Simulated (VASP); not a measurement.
# LuPb2 (I4/mmm) in VASP: notebook

Runs on LuPb2. Level: PBEsol. Tasks: single point.

Everything below comes from runs of VASP 6.6.1. Logs are shortened: lines on timing, memory, paths and dates and some standing lists are left out, and cuts for length are marked.

## 1. The cell of the first run

Symmetry: I4/mmm, No. 139, tetragonal system. Conventional cell: a = 3.706 Å, b = 3.706 Å, c = 12.858 Å, α = 90.00°, β = 90.00°, γ = 90.00°. Within 4.5 Å of Lu (site symmetry 4/mmm) lie 10 Pb at 3.39 to 4.28 Å and 4 Lu at 3.71 Å. Pb (site symmetry 4mm) has 9 Pb at 3.38 to 4.29 Å and 5 Lu at 3.39 to 4.28 Å within 4.4 Å.

## 2. Single point, PBEsol (zz strain of -2 %)

INCAR reads:

```
ALGO = Normal
EDIFF = 1E-6
ENCUT = 520
GGA = PS
ISIF = 2
ISMEAR = -1
LASPH = T
LCHARG = F
LREAL = F
LWAVE = F
NBANDS = 34
NELM = 80
PREC = Accurate
SIGMA = 0.05
```

KPOINTS reads:

```
k-points
0
Gamma
  12 12 12
```

POSCAR reads:

```
LuPb2
1.0
   -1.8530500000      1.8530500000      6.4288000000
    1.8530500000     -1.8530500000      6.4288000000
    1.8530500000      1.8530500000     -6.4288000000
Lu Pb
1 2
Direct
    0.0000000000      0.0000000000      0.0000000000
    0.3330000000      0.3330000000      0.0000000000
    0.6670000000      0.6670000000      0.0000000000
```

Potentials or basis: VASP PAW PBE potentials, release 64 (Lu, Pb_d).

Run with:

```sh
cat potpaw_PBE.64/Lu/POTCAR potpaw_PBE.64/Pb_d/POTCAR > POTCAR
mpirun -np 1 vasp_std > vasp.out
```

OUTCAR:

```text
EDIFF = 1E-6
   ENCUT = 520
   GGA = PS
   ISIF = 2
   ISMEAR = -1
   LASPH = T
   LREAL = F
   NELM = 80
   PREC = Accurate

 ion  position               nearest neighbor table
   1  0.000  0.000  0.000-   3 3.39   3 3.39   3 3.39   2 3.39   3 3.39   2 3.39   2 3.39   2 3.39

   2  0.333  0.333  0.000-   3 3.38   3 3.38   3 3.38   3 3.38   1 3.39   1 3.39   1 3.39   1 3.39

   3  0.667  0.667  0.000-   2 3.38   2 3.38   2 3.38   2 3.38   1 3.39   1 3.39   1 3.39   1 3.39

  LATTYP: Found a body centered tetragonal cell.
 ALAT       =     3.7061000000
 C/A-ratio  =     3.4693073581

  Lattice vectors:

 A1 = (  -1.8530500000,   1.8530500000,   6.4288000000)
 A2 = (   1.8530500000,  -1.8530500000,   6.4288000000)
 A3 = (   1.8530500000,   1.8530500000,  -6.4288000000)

Analysis of symmetry for initial positions (statically):
=====================================================================
 Subroutine PRICEL returns:
 Original cell was already a primitive cell.

 Routine SETGRP: Setting up the symmetry group for a
 body centered tetragonal supercell.

 Subroutine GETGRP returns: Found 16 space group operations
 (whereof 16 operations were pure point group operations)
 out of a pool of 16 trial point group operations.

The static configuration has the point symmetry D_4h.

Analysis of symmetry for dynamics (positions and initial velocities):
=====================================================================
 Subroutine PRICEL returns:
 Original cell was already a primitive cell.

 Routine SETGRP: Setting up the symmetry group for a
 body centered tetragonal supercell.

 Subroutine GETGRP returns: Found 16 space group operations
 (whereof 16 operations were pure point group operations)
 out of a pool of 16 trial point group operations.

The dynamic configuration has the point symmetry D_4h.

 Subroutine INISYM returns: Found 16 space group operations
 (whereof 16 operations are pure point group operations),
 and found     1 'primitive' translations

----------------------------------------------------------------------------------------

                                     Primitive cell

  volume of cell :      88.3007

  direct lattice vectors                    reciprocal lattice vectors
    -1.853050000  1.853050000  6.428800000     0.000000000  0.269825423  0.077775012
     1.853050000 -1.853050000  6.428800000     0.269825423  0.000000000  0.077775012
     1.853050000  1.853050000 -6.428800000     0.269825423  0.269825423  0.000000000

  length of vectors
     6.942410103  6.942410103  6.942410103     0.280810811  0.280810811  0.381590773

  position of ions in fractional coordinates (direct lattice)
     0.000000000  0.000000000  0.000000000
     0.333000000  0.333000000  0.000000000
     0.667000000  0.667000000  0.000000000

  ion indices of the primitive-cell ions
   primitive index   ion index
                 1           1
                 2           2
                 3           3

----------------------------------------------------------------------------------------

 KPOINTS: k-points

Automatic generation of k-mesh.
 Grid dimensions read from file:
 generate k-points for:   12   12   12

 Generating k-lattice:

  Cartesian coordinates                     Fractional coordinates (reciprocal lattice)
     0.000000000  0.022485452  0.006481251     0.083333333  0.000000000 -0.000000000
     0.022485452  0.000000000  0.006481251     0.000000000  0.083333333 -0.000000000
     0.022485452  0.022485452  0.000000000     0.000000000  0.000000000  0.083333333

  Length of vectors
     0.023400901  0.023400901  0.031799231

  Shift w.r.t. Gamma in fractional coordinates (k-lattice)
     0.000000000  0.000000000  0.000000000

 Subroutine IBZKPT returns following result:
 ===========================================

 Found    163 irreducible k-points:

 Following reciprocal coordinates:
            Coordinates               Weight
  0.000000  0.000000  0.000000      1.000000
  0.083333  0.000000 -0.000000      8.000000
  0.166667  0.000000  0.000000      8.000000
  0.250000  0.000000  0.000000      8.000000
  0.333333  0.000000 -0.000000      8.000000
  0.416667  0.000000 -0.000000      8.000000
[... 16 lines left out ...]
  0.500000  0.166667 -0.000000     16.000000
 -0.416667  0.166667  0.000000     16.000000
 [... further k-points ...]
   k-points           NKPTS =    163   k-points in BZ     NKDIM =    163   number of bands    NBANDS=     34
   number of dos      NEDOS =    301   number of ions     NIONS =      3
   total plane-waves  NPLWV = 157464
   dimension x,y,z NGX =    54 NGY =   54 NGZ =   54
   dimension x,y,z NGXF=   108 NGYF=  108 NGZF=  108
   ions per type =               1   2
   NGX,Y,Z   is equivalent  to a cutoff of  12.93, 12.93, 12.93 a.u.
   NGXF,Y,Z  is equivalent  to a cutoff of  25.86, 25.86, 25.86 a.u.
 SYSTEM =  unknown system
   PREC   = accura    normal or accurate (medium, high low for compatibility)
   ISTART =      0    job   : 0-new  1-cont  2-samecut
   ICHARG =      2    charge: 1-file 2-atom 10-const
   ISPIN  =      1    spin polarized calculation?
   LNONCOLLINEAR =      F non collinear calculations
   LSORBIT =      F    spin-orbit coupling
   LASPH  =      T    aspherical Exc in radial PAW
   ENCUT  =  520.0 eV  38.22 Ry    6.18 a.u.  12.91 12.91 12.91*2*pi/ulx,y,z
   NELM   =     80;   NELMIN=  2; NELMDL= -5     # of ELM steps
   EDIFF  = 0.1E-05   stopping-criterion for ELM
   LREAL  =      F    real-space projection
   EDIFFG = 0.1E-04   stopping-criterion for IOM
   NSW    =      0    number of steps for IOM
   IBRION =     -1    ionic relax: 0-MD 1-quasi-New 2-CG
   NFREE  =      0    steps in history (QN), initial steepest desc. (CG)
   ISIF   =      2    stress and relaxation
   ISYM   =      2    0-nonsym 1-usesym 2-fastsym
   POTIM  = 0.5000    time-step for ionic-motion
   TEBEG  =    0.0;   TEEND  =   0.0 temperature during run
   PSTRESS=    0.0 pullay stress
   NELECT =      53.0000    total number of electrons
   NUPDOWN=      -1.0000    fix difference up-down
   EMIN   =  10.00;   EMAX   =-10.00  energy-range for DOS
   EFERMI =   0.00;   METHOD = LEGACY
   ISMEAR =    -1;   SIGMA  =   0.05  broadening in eV -4-tet -1-fermi 0-gaus
   EFERMI_NEDOS =   21; number of points for ismear=-14 and -15
   IALGO  =     38    algorithm
   IMIX   =      4    mixing-type and parameters
     AMIX     =   0.40;   BMIX     =  1.00
     AMIX_MAG =   1.60;   BMIX_MAG =  1.00
  volume/ion in A,a.u.               =      29.43       198.63
  Fermi-wavevector in a.u.,A,eV,Ry     =   1.380952  2.609622 25.946714  1.907030
  Thomas-Fermi vector in A             =   2.505782
   LORBIT       =      0    0 simple, 1 ext, 2 COOP (PROOUT), +10 PAW based schemes
   GGA     = PS    functional components
   LHFCALC =     F    Hartree Fock is set to
   AEXX    =    0.0000 exact exchange contribution
   IVDW    =     0    specifies the selected vdW correction
   LEPSILON=     F    determine dielectric tensor
   LRPA    =     F    only Hartree local field effects (RPA)
 non-spin polarized calculation
  energy-cutoff  :      520.00
  volume of cell :       88.30
 maximum number of plane-waves:      2398
 NGX is ok and might be reduce to    54
   NGX = 25   NGY = 25   NGZ = 25

 number of electron      53.0000003 magnetization

 Free energy of the ion-electron system (eV)
  ---------------------------------------------------
  ext. energy  EPLUGINS =         0.00000000
  ---------------------------------------------------
  free energy    TOTEN  =       -13.28067666 eV

  energy without entropy =      -13.25886842  energy(sigma->0) =      -13.26977254

 E-fermi :   5.7079     XC(G=0): -10.5675

 val. band max:        5.6975181397   @ k =   0.1667   0.0833  -0.0000
 cond. band min:       5.7123352256   @ k =  -0.0833  -0.2500   0.0833
 fundamental gap:      0.0148170858
 Fermi energy:         5.7078860612

 k-point     1 :       0.0000    0.0000    0.0000
  band No.  band energies     occupation
      1     -51.2783      2.00000
      2     -21.9948      2.00000
      3     -21.8115      2.00000
      4     -21.8115      2.00000
      5     -11.1514      2.00000
      6     -11.0671      2.00000
[... 26 lines left out ...]
     33      10.5334      0.00000
     34      10.5572      0.00000

 k-point     2 :       0.0833    0.0000   -0.0000
  band No.  band energies     occupation
      1     -51.2780      2.00000
      2     -21.9939      2.00000
      3     -21.8202      2.00000
      4     -21.8107      2.00000
      5     -11.1436      2.00000
      6     -11.0610      2.00000
[... 26 lines left out ...]
     33      10.6832      0.00000
     34      10.7062      0.00000

 k-point     3 :       0.1667    0.0000    0.0000
  band No.  band energies     occupation
      1     -51.2774      2.00000
      2     -21.9913      2.00000
      3     -21.8440      2.00000
      4     -21.8087      2.00000
      5     -11.1261      2.00000
      6     -11.0535      2.00000
[... 26 lines left out ...]
     33      10.9485      0.00000
     34      11.2167      0.00000

 k-point     4 :       0.2500    0.0000    0.0000
  band No.  band energies     occupation
      1     -51.2765      2.00000
      2     -21.9878      2.00000
      3     -21.8764      2.00000
      4     -21.8059      2.00000
      5     -11.1103      2.00000
      6     -11.0592      2.00000
[... 26 lines left out ...]
     33      11.2611      0.00000
     34      11.6735      0.00000

 k-point     5 :       0.3333    0.0000   -0.0000
  band No.  band energies     occupation
      1     -51.2756      2.00000
      2     -21.9843      2.00000
      3     -21.9085      2.00000
      4     -21.8031      2.00000
      5     -11.0982      2.00000
      6     -11.0674      2.00000
[... 621 lines left out ...]
 k-point    22 :       0.4167    0.1667   -0.0000
  band No.  band energies     occupation
      1     -51.2741      2.00000
      2     -21.9784      2.00000
      3     -21.9281      2.00000
      4     -21.8326      2.00000
      5     -11.1129      2.00000
      6     -11.1024      2.00000
[... 26 lines left out ...]
     33      10.7170      0.00000
     34      11.0743      0.00000

 k-point    23 :       0.5000    0.1667   -0.0000
  band No.  band energies     occupation
      1     -51.2739      2.00000
      2     -21.9775      2.00000
      3     -21.9365      2.00000
      4     -21.8318      2.00000
      5     -11.1139      2.00000
      6     -11.1077      2.00000
[... 26 lines left out ...]
     33      10.7891      0.00000
     34      11.2261      0.00000

 k-point    24 :      -0.4167    0.1667    0.0000
  band No.  band energies     occupation
      1     -51.2741      2.00000
      2     -21.9784      2.00000
      3     -21.9281      2.00000
      4     -21.8326      2.00000
      5     -11.1097      2.00000
      6     -11.1062      2.00000
[... 26 lines left out ...]
     33      10.4100      0.00000
     34      11.0704      0.00000

 [... further k-points ...]

------------------------ aborting loop because EDIFF is reached ----------------------------------------

  FORCE on cell =-STRESS in cart. coord.  units (eV):
  Direction    XX          YY          ZZ          XY          YZ          ZX
  --------------------------------------------------------------------------------------
  -------------------------------------------------------------------------------------
  Total       -1.4859541     -1.4859541     -2.0486852      0.0000000      0.0000000      0.0000000
  in kB      -26.9619811    -26.9619811    -37.1724883      0.0000000      0.0000000      0.0000000
  external PRESSURE =     -30.3654835 kB  Pullay stress =       0.0000000 kB

 VOLUME and BASIS-vectors are now :
 -----------------------------------------------------------------------------
  energy-cutoff  :      520.00
  volume of cell :       88.30
      direct lattice vectors                 reciprocal lattice vectors
    -1.853050000  1.853050000  6.428800000     0.000000000  0.269825423  0.077775012
     1.853050000 -1.853050000  6.428800000     0.269825423  0.000000000  0.077775012
     1.853050000  1.853050000 -6.428800000     0.269825423  0.269825423  0.000000000

 POSITION                                       TOTAL-FORCE (eV/Angst)
 -----------------------------------------------------------------------------------
      0.00000      0.00000      0.00000         0.000000      0.000000     -0.000000
      0.00000      0.00000      4.28158         0.000000      0.000000      0.350663
      0.00000      0.00000      8.57602        -0.000000     -0.000000     -0.350663
 -----------------------------------------------------------------------------------
    total drift:                                0.000000     -0.000000      0.000000

  FREE ENERGIE OF THE ION-ELECTRON SYSTEM (eV)
  ---------------------------------------------------
  free  energy   TOTEN  =       -13.2806766619 eV

  energy  without entropy=      -13.2588684214  energy(sigma->0) =      -13.26977254
```

It took 17 min on 1 thread of AMD EPYC 9R45 (Zen 5), shared host; peak memory 0.71 GiB.

Results:

```
Free energy            : -13.2807 eV
Pressure               : -3.0 GPa
Largest force          : 0.351 eV/Å
Band gap on the k mesh : zero (an odd number of electrons rules out a gap without spin polarisation)
```

Forces in eV/Å, atoms in the order of the input:
```
Lu   0.000  0.000  0.000
Pb   0.000  0.000  0.351
Pb   0.000  0.000 -0.351
```

Stress tensor (GPa, compression positive):
```
-2.70  0.00  0.00
 0.00 -2.70  0.00
 0.00  0.00 -3.72
```

Caveat: the cell differs from its parent crystal (zz strain of -2 %); the cell stands under tension; the PAW data sets were made with another functional, which shifts forces and pressure a little; spin-orbit coupling is left out, which moves the levels of the heavy elements.

(Part 1 of 2 ends here.)
